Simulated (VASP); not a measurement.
# VASP on Cd2Ni: levels and jobs varied, part 4 of 5

Aim: see what Cd2Ni gives as the level of theory, the job and the settings change. The cell is invented: other elements were put on sites of a known structure type. It may not be a known or stable phase. Left out of this account: 1 further run (relaxation: it ended without a result to show).

VASP 6.6.1, plane waves and PAW; the level of theory is named at each step.

So far, pressure (GPa): step 2 (rough relaxation of the start cell, PBE) 0.148; step 3 (second relaxation, PBE) -0.149; step 4 (reference run, PBE) -0.387; step 5 (total energy, forces and stress (LDA + U + SOC, through ASE)) -10.5.

### 6. Electric field gradients (optPBE-vdW)

This step: optPBE-vdW, spin-polarised from a ferromagnetic start (one magnetic atom a cell); plane waves and PAW (Cd, Ni); invented cell (VASP 6.6.1).

Field gradients probe how far the charge around each nucleus departs from cubic symmetry; LASPH keeps the non-spherical terms inside the spheres. optPBE-vdW pairs nonlocal correlation with a PBE-like exchange and tends to long distances. LUSE_VDW switches on a nonlocal correlation term for dispersion.

Input file INCAR:

```
SYSTEM = Cd2Ni
PREC = Accurate
ENCUT = 400
EDIFF = 1E-07
NELM = 100
ISMEAR = 1
SIGMA = 0.1
LREAL = .FALSE.
ALGO = Normal
GGA = OR
AGGAC = 0
LUSE_VDW = .TRUE.
LASPH = .TRUE.
NBANDS = 24
ISPIN = 2
MAGMOM = 0 0 1
LMAXMIX = 4
LORBIT = 11
LWAVE = .FALSE.
LCHARG = .FALSE.
LEFG = .TRUE.
```

Input file POSCAR:

```
Cd2Ni
1.0
    4.6480122640     -0.0000000002      0.0000000000
   -2.3240061373      4.0252967027      0.0000000000
    0.0000000000      0.0000000000      2.8469430143
Cd Ni
2 1
Direct
    0.3333333300      0.6666666700      0.5000000000
    0.6666666700      0.3333333300      0.5000000000
    0.0000000000      0.0000000000      0.0000000000
```

Input file KPOINTS:

```
Automatic mesh
0
Gamma
6 6 8
0 0 0
```

PAW data sets: Cd and Ni (PBE family, release 64).

Launch:

```
> mpirun -np 1 vasp_std
```

Output:

```text
[banner, memory and clock lines left out]
running    1 mpi-ranks, on    1 nodes
 distrk:  each k-point on    1 cores,    1 groups
 distr:  one band on    1 cores,    1 groups

 POSCAR found type information on POSCAR CdNi
 POSCAR found :  2 types and       3 ions
|                                                                             |
|               ----> ADVICE to this user running VASP <----                  |
|                                                                             |
|     You have switched on vdW-DFT.                                           |
|     This routine was written and supplied by Jiri Klimes. We recommend      |
|     that you carefully read and cite the following publications:            |
|       J. Klimes, D.R. Bowler, A. Michelides                                 |
|          J. Phys.: Cond Matt. 22 022201 (2010)                              |
|       J. Klimes, D.R. Bowler, A. Michelides                                 |
|          Phys. Rev. B. 83, 195131 (2011)                                    |
|     and references therein.                                                 |
|                                                                             |

|                                                                             |
|               ----> ADVICE to this user running VASP <----                  |
|                                                                             |
|     You enforced a specific xc type in the INCAR file but a different       |
|     [... a line on the potential file left out ...]
|     I HOPE YOU KNOW WHAT YOU ARE DOING!                                     |
|                                                                             |

 LDA part: xc-table for (Slater+PW92), standard interpolation
 POSCAR, INCAR and KPOINTS ok, starting setup
 FFT: planning ... GRIDC
 FFT: planning ... GRID_SOFT
 FFT: planning ... GRID
 WAVECAR not read
 entering main loop
       N       E                     dE             d eps       ncg     rms          rms(c)
DAV:   1     0.237076292497E+03    0.23708E+03   -0.14340E+04  3384   0.129E+03
DAV:   2     0.106759406263E+02   -0.22640E+03   -0.21402E+03  3440   0.341E+02
DAV:   3     0.324964326359E+01   -0.74263E+01   -0.73516E+01  4040   0.779E+01
DAV:   4     0.319708641274E+01   -0.52557E-01   -0.52552E-01  3960   0.581E+00
DAV:   5     0.319596638664E+01   -0.11200E-02   -0.11200E-02  4248   0.791E-01    0.838E+00
DAV:   6     0.315644722324E+01   -0.39519E-01   -0.24597E+00  3424   0.207E+01    0.726E+00
DAV:   7     0.351120691394E+01    0.35476E+00   -0.13820E+00  4424   0.169E+01    0.614E+00
DAV:   8     0.360241849713E+01    0.91212E-01   -0.19790E-01  3672   0.514E+00    0.204E+00
DAV:   9     0.360503046488E+01    0.26120E-02   -0.14897E-02  4048   0.125E+00    0.615E-01
DAV:  10     0.360536842941E+01    0.33796E-03   -0.33075E-04  4064   0.214E-01    0.121E-01
DAV:  11     0.360530498061E+01   -0.63449E-04   -0.11660E-04  4320   0.121E-01    0.596E-02
DAV:  12     0.360527116018E+01   -0.33820E-04   -0.46934E-05  4112   0.670E-02    0.214E-02
DAV:  13     0.360526792313E+01   -0.32370E-05   -0.26733E-06  4360   0.164E-02    0.191E-02
DAV:  14     0.360526641818E+01   -0.15050E-05   -0.20513E-06  4040   0.152E-02    0.865E-03
DAV:  15     0.360526566358E+01   -0.75460E-06   -0.11258E-06  3600   0.123E-02    0.350E-03
DAV:  16     0.360526562913E+01   -0.34445E-07   -0.56481E-08  2168   0.270E-03
ion   1
     0.0000000    -0.0000004     0.0000000     0.4546558     0.0000000    -0.0000004
     0.0000561    -0.0000004     0.0000000     0.4546558     0.0000000    -0.0000004
     0.0000772    -0.0000004     0.0000000     0.4546558     0.0000000    -0.0000004
     0.0001064    -0.0000004     0.0000000     0.4546558     0.0000000    -0.0000004
     0.0001465    -0.0000004     0.0000000     0.4546558     0.0000000    -0.0000004

     0.0000000    -0.0000055     0.0000000   -36.9587052     0.0000000    -0.0000049
     0.0000561    -0.0000055     0.0000000   -36.9508136     0.0000000    -0.0000049
     0.0000772    -0.0000055     0.0000000   -36.9464780     0.0000000    -0.0000049
     0.0001064    -0.0000055     0.0000000   -36.9394962     0.0000000    -0.0000049
     0.0001465    -0.0000055     0.0000000   -36.9282978     0.0000000    -0.0000049

ion   2
     0.0000000    -0.0000004    -0.0000000     0.4546558     0.0000000    -0.0000004
     0.0000561    -0.0000004    -0.0000000     0.4546558     0.0000000    -0.0000004
     0.0000772    -0.0000004    -0.0000000     0.4546558     0.0000000    -0.0000004
     0.0001064    -0.0000004    -0.0000000     0.4546558     0.0000000    -0.0000004
     0.0001465    -0.0000004    -0.0000000     0.4546558     0.0000000    -0.0000004

     0.0000000    -0.0000055    -0.0000000   -36.9587052     0.0000000    -0.0000049
     0.0000561    -0.0000055    -0.0000000   -36.9508136     0.0000000    -0.0000049
     0.0000772    -0.0000055    -0.0000000   -36.9464780     0.0000000    -0.0000049
     0.0001064    -0.0000055    -0.0000000   -36.9394962     0.0000000    -0.0000049
     0.0001465    -0.0000055    -0.0000000   -36.9282978     0.0000000    -0.0000049

ion   3
     0.0000000    -0.0000004    -0.0000000    -3.2489570     0.0000000    -0.0000004
     0.0000452    -0.0000004    -0.0000000    -3.2489570     0.0000000    -0.0000004
     0.0000622    -0.0000004    -0.0000000    -3.2489569     0.0000000    -0.0000004
     0.0000857    -0.0000004    -0.0000000    -3.2489569     0.0000000    -0.0000004
     0.0001180    -0.0000004    -0.0000000    -3.2489568     0.0000000    -0.0000004

     0.0000000    -0.0000029    -0.0000000     4.1217171     0.0000000    -0.0000025
     0.0000452    -0.0000029    -0.0000000     4.1212018     0.0000000    -0.0000025
     0.0000622    -0.0000029    -0.0000000     4.1208973     0.0000000    -0.0000025
     0.0000857    -0.0000029    -0.0000000     4.1203944     0.0000000    -0.0000025
     0.0001180    -0.0000029    -0.0000000     4.1195681     0.0000000    -0.0000025

   1 F= 0.36052656E+01 E0= 0.36059327E+01  d E =-.200127E-02  mag=    -0.0003
```

Elapsed: 2.1 min, on 1 MPI rank of AMD EPYC 7R43, shared host; peak memory 0.3 GiB.

OUTCAR, selected parts (step 6):

```text
   NELECT =      34.0000    total number of electrons

 E-fermi :   3.9866

 spin component 1
 k-point     1 :       0.0000    0.0000    0.0000
  band No.  band energies     occupation
    ...
     12       2.2768      1.00000
     13       2.2768      1.00000
     14       2.3219      1.00000
     15       3.4386      1.00000
     16       3.4386      1.00000
     17       6.3811      0.00000
     18       6.6809      0.00000
     19       6.6809      0.00000
     20       6.7999      0.00000
     21       6.7999      0.00000
    ...

 k-point     2 :       0.1667    0.0000    0.0000
  band No.  band energies     occupation
    ...
     12       1.7609      1.00000
     13       2.3051      1.00000
     14       2.3147      1.00000
     15       3.4271      1.00000
     16       3.4404      1.00000
     17       4.1712     -0.01275
     18       4.9639     -0.00000
     19       6.0307      0.00000
     20       8.4457      0.00000
     21       8.9080      0.00000
    ...

Total vdW correction in eV:      6.7052591

  Total        0.2675118      0.2675118      0.0996649     -0.0000000      0.0000000     -0.0000000
  in kB        8.0465483      8.0465483      2.9978431     -0.0000000      0.0000000     -0.0000000
  external PRESSURE =       6.3636466 kB  Pullay stress =       0.0000000 kB

 POSITION                                       TOTAL-FORCE (eV/Angst)
 -----------------------------------------------------------------------------------
     -0.00000      2.68353      1.42347         0.000000     -0.000000      0.000000
      2.32401      1.34177      1.42347        -0.000000      0.000000     -0.000000
      0.00000      0.00000      0.00000        -0.000000     -0.000000      0.000000
 -----------------------------------------------------------------------------------
    total drift:                               -0.000000      0.000000      0.000000

  FREE ENERGIE OF THE ION-ELECTRON SYSTEM (eV)
  ---------------------------------------------------
  free  energy   TOTEN  =         3.6052656291 eV

  energy  without entropy=        3.6072668971  energy(sigma->0) =        3.60593272

Total vdW correction in eV:      6.7052624

 Electric field gradients after diagonalization (V/A^2)
 (convention: |V_zz| > |V_xx| > |V_yy|)
----------------------------------------------------------------------
 ion       V_xx      V_yy      V_zz     asymmetry (V_yy - V_xx)/ V_zz
----------------------------------------------------------------------
   1     -23.308   -23.301    46.609       0.000
   2     -23.308   -23.301    46.609       0.000
   3       2.848     2.831    -5.679       0.003
----------------------------------------------------------------------

 magnetization (x)
# of ion       s       p       d       tot
------------------------------------------
    1       -0.000  -0.000  -0.000  -0.000
    2       -0.000  -0.000  -0.000  -0.000
    3       -0.000  -0.000  -0.001  -0.001
--------------------------------------------------
tot         -0.000  -0.000  -0.001  -0.001

[... 8 parts as in an earlier step ...]

[... 14 further parts left out ...]
```

The PAW data sets were made with PBE, which is usual practice but a small mismatch for other functionals.

Numbers from this step:

```yaml
scf_cycles: 16
bands: 24
irreducible_k_points: 35
free_energy_toten: 3.605 eV
energy_at_zero_smearing: 3.606 eV
fermi_energy: 3.987 eV
pressure: 0.6364 GPa
```

Electric field gradients, by row:

| atom | Vxx (V/Å²) | Vyy (V/Å²) | Vzz (V/Å²) | asymmetry |
| --- | --- | --- | --- | --- |
| Cd1 | -23.31 | -23.3 | 46.61 | 0 |
| Cd2 | -23.31 | -23.3 | 46.61 | 0 |
| Ni3 | 2.848 | 2.831 | -5.679 | 0.003 |

At these settings, which differ from those of the relaxation, the cell is under a pressure of 0.6 GPa.

### 7. Relaxation driven by ASE (PBEsol + D3)

This step: PBEsol with D3, spin-polarised from a ferromagnetic start (one magnetic atom a cell); plane waves and PAW (Cd, Ni); invented cell (VASP 6.6.1).

Here ASE drives the relaxation and calls VASP for forces and stress at each step. PBEsol restores the gradient expansion of exchange and is tuned for the cells of solids. A dispersion term adds the long-range attraction that semilocal functionals lack. D3 makes the C6 coefficients depend on coordination; zero damping switches the term off at short range.

Input file run.py:

```python
import numpy as np
from ase.calculators.vasp import Vasp
from ase.io import read
from ase.optimize import BFGS
from ase.filters import FrechetCellFilter

atoms = read('Cd2Ni.cif')

calc = Vasp(
    xc='pbesol',
    pp='PBE',
    prec='Accurate',
    encut=400,
    ediff=1e-06,
    nelm=100,
    ismear=0,
    sigma=0.01,
    lreal=False,
    algo='Normal',
    ivdw=11,
    nbands=24,
    ispin=2,
    lmaxmix=4,
    lorbit=11,
    lwave=False,
    lcharg=False,
    isif=2,
    pp_version='54',
    setups={'Cd': '', 'Ni': ''},
    kpts=(6, 6, 8),
    gamma=True,
    txt='vasp.out',
    magmom=[0.0, 0.0, 1.0],
)
atoms.calc = calc

BFGS(FrechetCellFilter(atoms)).run(fmax=0.02, steps=30)
print("cell (A, degrees):", np.round(atoms.cell.cellpar(), 4))
print("volume (A^3):", round(atoms.get_volume(), 4))
print("energy (eV):", round(atoms.get_potential_energy(), 6))
print("Fermi level (eV):", round(calc.get_fermi_level(), 4))
print("forces (eV/A):")
print(np.round(atoms.get_forces(), 4))
print("stress (GPa, Voigt, tension positive):", np.round(atoms.get_stress() * 160.21766, 3))
print("magnetic moment (muB):", round(atoms.get_magnetic_moment(), 3))
```

Input file Cd2Ni.cif:

```cif
data_Cd2Ni
_cell_length_a 4.64801226
_cell_length_b 4.64801227
_cell_length_c 2.84694301
_cell_angle_alpha 90.00000000
_cell_angle_beta 90.00000000
_cell_angle_gamma 120.00000003
_space_group_name_H-M_alt 'P1'
_space_group_name_Hall 'P 1'
_space_group_IT_number 1
loop_
_space_group_symop_operation_xyz
'x,y,z'
loop_
_atom_site_label
_atom_site_type_symbol
_atom_site_symmetry_multiplicity
_atom_site_Wyckoff_symbol
_atom_site_fract_x
_atom_site_fract_y
_atom_site_fract_z
_atom_site_occupancy
Cd1 Cd 1 a 0.3333333300 0.6666666700 0.5000000000 1
Cd2 Cd 1 a 0.6666666700 0.3333333300 0.5000000000 1
Ni1 Ni 1 a 0.0000000000 0.0000000000 0.0000000000 1
```

Potentials, in the order of the species: Cd and Ni (PBE family, release 54).

Launch:

```
> export ASE_VASP_COMMAND="mpirun -np 1 vasp_std"
> python run.py
```

Output:

```text
Step     Time          Energy          fmax
BFGS:    0 --:--:--       -8.710739        0.921487
BFGS:    1 --:--:--       -8.740411        0.793953
BFGS:    2 --:--:--       -8.802429        0.116352
BFGS:    3 --:--:--       -8.806861        0.023375
BFGS:    4 --:--:--       -8.807037        0.019342
cell (A, degrees): [  4.5163   4.5163   2.7666  90.      90.     120.    ]
volume (A^3): 48.8702
energy (eV): -8.806869
Fermi level (eV): 4.5639
forces (eV/A):
[[ 0. -0. -0.]
 [-0.  0.  0.]
 [-0.  0.  0.]]
stress (GPa, Voigt, tension positive): [-0.18 -0.18  0.19 -0.   -0.    0.  ]
magnetic moment (muB): -0.054
```

Run time: 8.9 min. Hardware: 1 MPI rank; peak memory 0.15 GiB.

ASE turned this into the INCAR:

```
ENCUT = 400.000000
SIGMA = 0.010000
EDIFF = 1.00e-06
ALGO = Normal
GGA = PS
PREC = Accurate
ISIF = 2
ISMEAR = 0
ISPIN = 2
LMAXMIX = 4
LORBIT = 11
NBANDS = 24
NELM = 100
IVDW = 11
MAGMOM = 2*0.0000 1*1.0000
LCHARG = .FALSE.
LWAVE = .FALSE.
LREAL = .FALSE.
```

ASE turned this into the KPOINTS:

```
KPOINTS created by Atomic Simulation Environment
0
Gamma
6 6 8
0 0 0
```

vasp.out (the last of its runs):

```text
[banner, memory and clock lines left out]
running    1 mpi-ranks, on    1 nodes
 distrk:  each k-point on    1 cores,    1 groups
 distr:  one band on    1 cores,    1 groups

 POSCAR found type information on POSCAR CdNi
 POSCAR found :  2 types and       3 ions
 [... a notice as in an earlier step ...]

 LDA part: xc-table for (Slater+PW92), standard interpolation
 POSCAR, INCAR and KPOINTS ok, starting setup
 FFT: planning ... GRIDC
 FFT: planning ... GRID_SOFT
 FFT: planning ... GRID
 WAVECAR not read
 WARNING: random wavefunctions but no delay for mixing, default for NELMDL
 entering main loop
       N       E                     dE             d eps       ncg     rms          rms(c)
DAV:   1     0.228610614375E+03    0.22861E+03   -0.14379E+04  3392   0.132E+03
DAV:   2    -0.137470493487E+01   -0.22999E+03   -0.21786E+03  3432   0.347E+02
DAV:   3    -0.862668939867E+01   -0.72520E+01   -0.71526E+01  3968   0.777E+01
DAV:   4    -0.867745903415E+01   -0.50770E-01   -0.50763E-01  3992   0.578E+00
DAV:   5    -0.867858297033E+01   -0.11239E-02   -0.11239E-02  4120   0.847E-01    0.116E+01
DAV:   6    -0.920593914583E+01   -0.52736E+00   -0.64237E+00  3416   0.356E+01    0.108E+01
DAV:   7    -0.795663201607E+01    0.12493E+01   -0.31361E+00  4304   0.293E+01    0.684E+00
DAV:   8    -0.788503548743E+01    0.71597E-01   -0.19712E-01  3920   0.450E+00    0.257E+00
DAV:   9    -0.787554636172E+01    0.94891E-02   -0.26563E-02  3896   0.213E+00    0.508E-01
DAV:  10    -0.787521956819E+01    0.32679E-03   -0.56272E-04  4120   0.250E-01    0.155E-01
DAV:  11    -0.787520589476E+01    0.13673E-04   -0.74131E-05  4264   0.913E-02    0.763E-02
DAV:  12    -0.787527768091E+01   -0.71786E-04   -0.56143E-05  4032   0.904E-02    0.809E-02
DAV:  13    -0.787529796156E+01   -0.20281E-04   -0.20013E-05  3504   0.517E-02    0.387E-02
DAV:  14    -0.787531832174E+01   -0.20360E-04   -0.20346E-05  3392   0.500E-02    0.448E-02
DAV:  15    -0.787532585943E+01   -0.75377E-05   -0.26433E-06  3040   0.154E-02    0.506E-02
DAV:  16    -0.787529374694E+01    0.32112E-04   -0.29100E-05  3528   0.693E-02    0.336E-02
DAV:  17    -0.787526238256E+01    0.31364E-04   -0.20998E-05  3600   0.516E-02    0.638E-02
DAV:  18    -0.787529927130E+01   -0.36889E-04   -0.24711E-05  3464   0.666E-02    0.281E-02
DAV:  19    -0.787532249480E+01   -0.23224E-04   -0.22046E-05  3672   0.550E-02    0.416E-02
DAV:  20    -0.787536166093E+01   -0.39166E-04   -0.19789E-05  3560   0.520E-02    0.681E-02
DAV:  21    -0.787536005519E+01    0.16057E-05   -0.92523E-07  2352   0.950E-03    0.679E-02
DAV:  22    -0.787535690010E+01    0.31551E-05   -0.77699E-08  1968   0.345E-03    0.672E-02
DAV:  23    -0.787534972553E+01    0.71746E-05   -0.41520E-07  2008   0.798E-03    0.629E-02
DAV:  24    -0.787532652042E+01    0.23205E-04   -0.62603E-06  3168   0.304E-02    0.457E-02
DAV:  25    -0.787531029568E+01    0.16225E-04   -0.70047E-06  3240   0.307E-02    0.312E-02
DAV:  26    -0.787529958383E+01    0.10712E-04   -0.56548E-06  3064   0.275E-02    0.277E-02
DAV:  27    -0.787529272910E+01    0.68547E-05   -0.24592E-06  2720   0.178E-02    0.320E-02
DAV:  28    -0.787529060372E+01    0.21254E-05   -0.29716E-07  1888   0.566E-03    0.343E-02
DAV:  29    -0.787529403724E+01   -0.34335E-05   -0.39844E-07  1936   0.883E-03    0.315E-02
DAV:  30    -0.787529827230E+01   -0.42351E-05   -0.76622E-07  2176   0.105E-02    0.288E-02
DAV:  31    -0.787531016901E+01   -0.11897E-04   -0.64484E-06  3160   0.305E-02    0.297E-02
DAV:  32    -0.787531276739E+01   -0.25984E-05   -0.55902E-07  1920   0.732E-03    0.316E-02
DAV:  33    -0.787531469307E+01   -0.19257E-05   -0.22355E-07  1880   0.383E-03    0.332E-02
DAV:  34    -0.787531776445E+01   -0.30714E-05   -0.23227E-07  1888   0.511E-03    0.357E-02
DAV:  35    -0.787531761983E+01    0.14462E-06   -0.82486E-08  1848   0.232E-03
   1 F= -.88070373E+01 E0= -.88068690E+01  d E =-.336587E-03  mag=    -0.0561
```

From OUTCAR (step 7):

```text
   ENCUT  =  400.0 eV  29.40 Ry    5.42 a.u.   7.36  7.36  4.51*2*pi/ulx,y,z

   NELECT =      34.0000    total number of electrons

 E-fermi :   4.5639

 spin component 1
 k-point     1 :       0.0000    0.0000    0.0000
  band No.  band energies     occupation
    ...
     12       2.5995      1.00000
     13       2.5995      1.00000
     14       2.6879      1.00000
     15       3.9792      1.00000
     16       3.9792      1.00000
     17       7.4136      0.00000
     18       7.4136      0.00000
     19       7.4536      0.00000
     20       7.4536      0.00000
     21       7.5253      0.00000
    ...

 k-point     2 :       0.1667   -0.0000    0.0000
  band No.  band energies     occupation
    ...
     12       2.0904      1.00000
     13       2.6205      1.00000
     14       2.6868      1.00000
     15       3.9646      1.00000
     16       3.9816      1.00000
     17       4.7961      0.00000
     18       5.5248      0.00000
     19       6.9924      0.00000
     20       9.4897      0.00000
     21       9.7369      0.00000
    ...

 Edisp (eV)   -0.93172

  Total       0.05497     0.05497    -0.05802    -0.00000    -0.00000     0.00000
  in kB       1.80202     1.80202    -1.90231    -0.00000    -0.00000     0.00000
  external pressure =        0.57 kB  Pullay stress =        0.00 kB

 POSITION                                       TOTAL-FORCE (eV/Angst)
 -----------------------------------------------------------------------------------
     -0.00000      2.60747      1.38332         0.000000     -0.000000     -0.000000
      2.25814      1.30374      1.38332        -0.000000      0.000000      0.000000
      0.00000      0.00000      0.00000        -0.000000      0.000000      0.000000
 -----------------------------------------------------------------------------------
    total drift:                               -0.000000      0.000000      0.000000

  FREE ENERGIE OF THE ION-ELECTRON SYSTEM (eV)
  ---------------------------------------------------
  free  energy   TOTEN  =        -8.8070372547 eV

  energy  without entropy=       -8.8067006674  energy(sigma->0) =       -8.80686896

 magnetization (x)
# of ion       s       p       d       tot
------------------------------------------
    1       -0.001  -0.001  -0.001  -0.003
    2       -0.001  -0.001  -0.001  -0.003
    3       -0.001  -0.001  -0.047  -0.049
--------------------------------------------------
tot         -0.004  -0.004  -0.048  -0.056

[... 2 parts as in an earlier step ...]

[... 19 further parts left out ...]
```

This step gave:

```
optimizer steps   : 4
volume after bfgs : 16.29 Å³/atom
```

[end of part 4 of 5]

[Lines on the potential files, build, host, timing and source positions are cut from VASP's logs without a mark.]

[Logs are printed without paths, hosts, clocks, repeated set-up lines and the standing remarks that a program may print on its own settings, such as how far it seeks lower states.]

[Hosts, paths, dates, database ids (printed as entryN), source tags and the programs' standing remarks are cut or masked in the printed files.]

[A measured line is paired with the nearest computed mode of its activity, which favours agreement.]

[In band tables of VASP the shares of atoms and orbitals are scaled to a sum of 1 inside the atoms' spheres.]
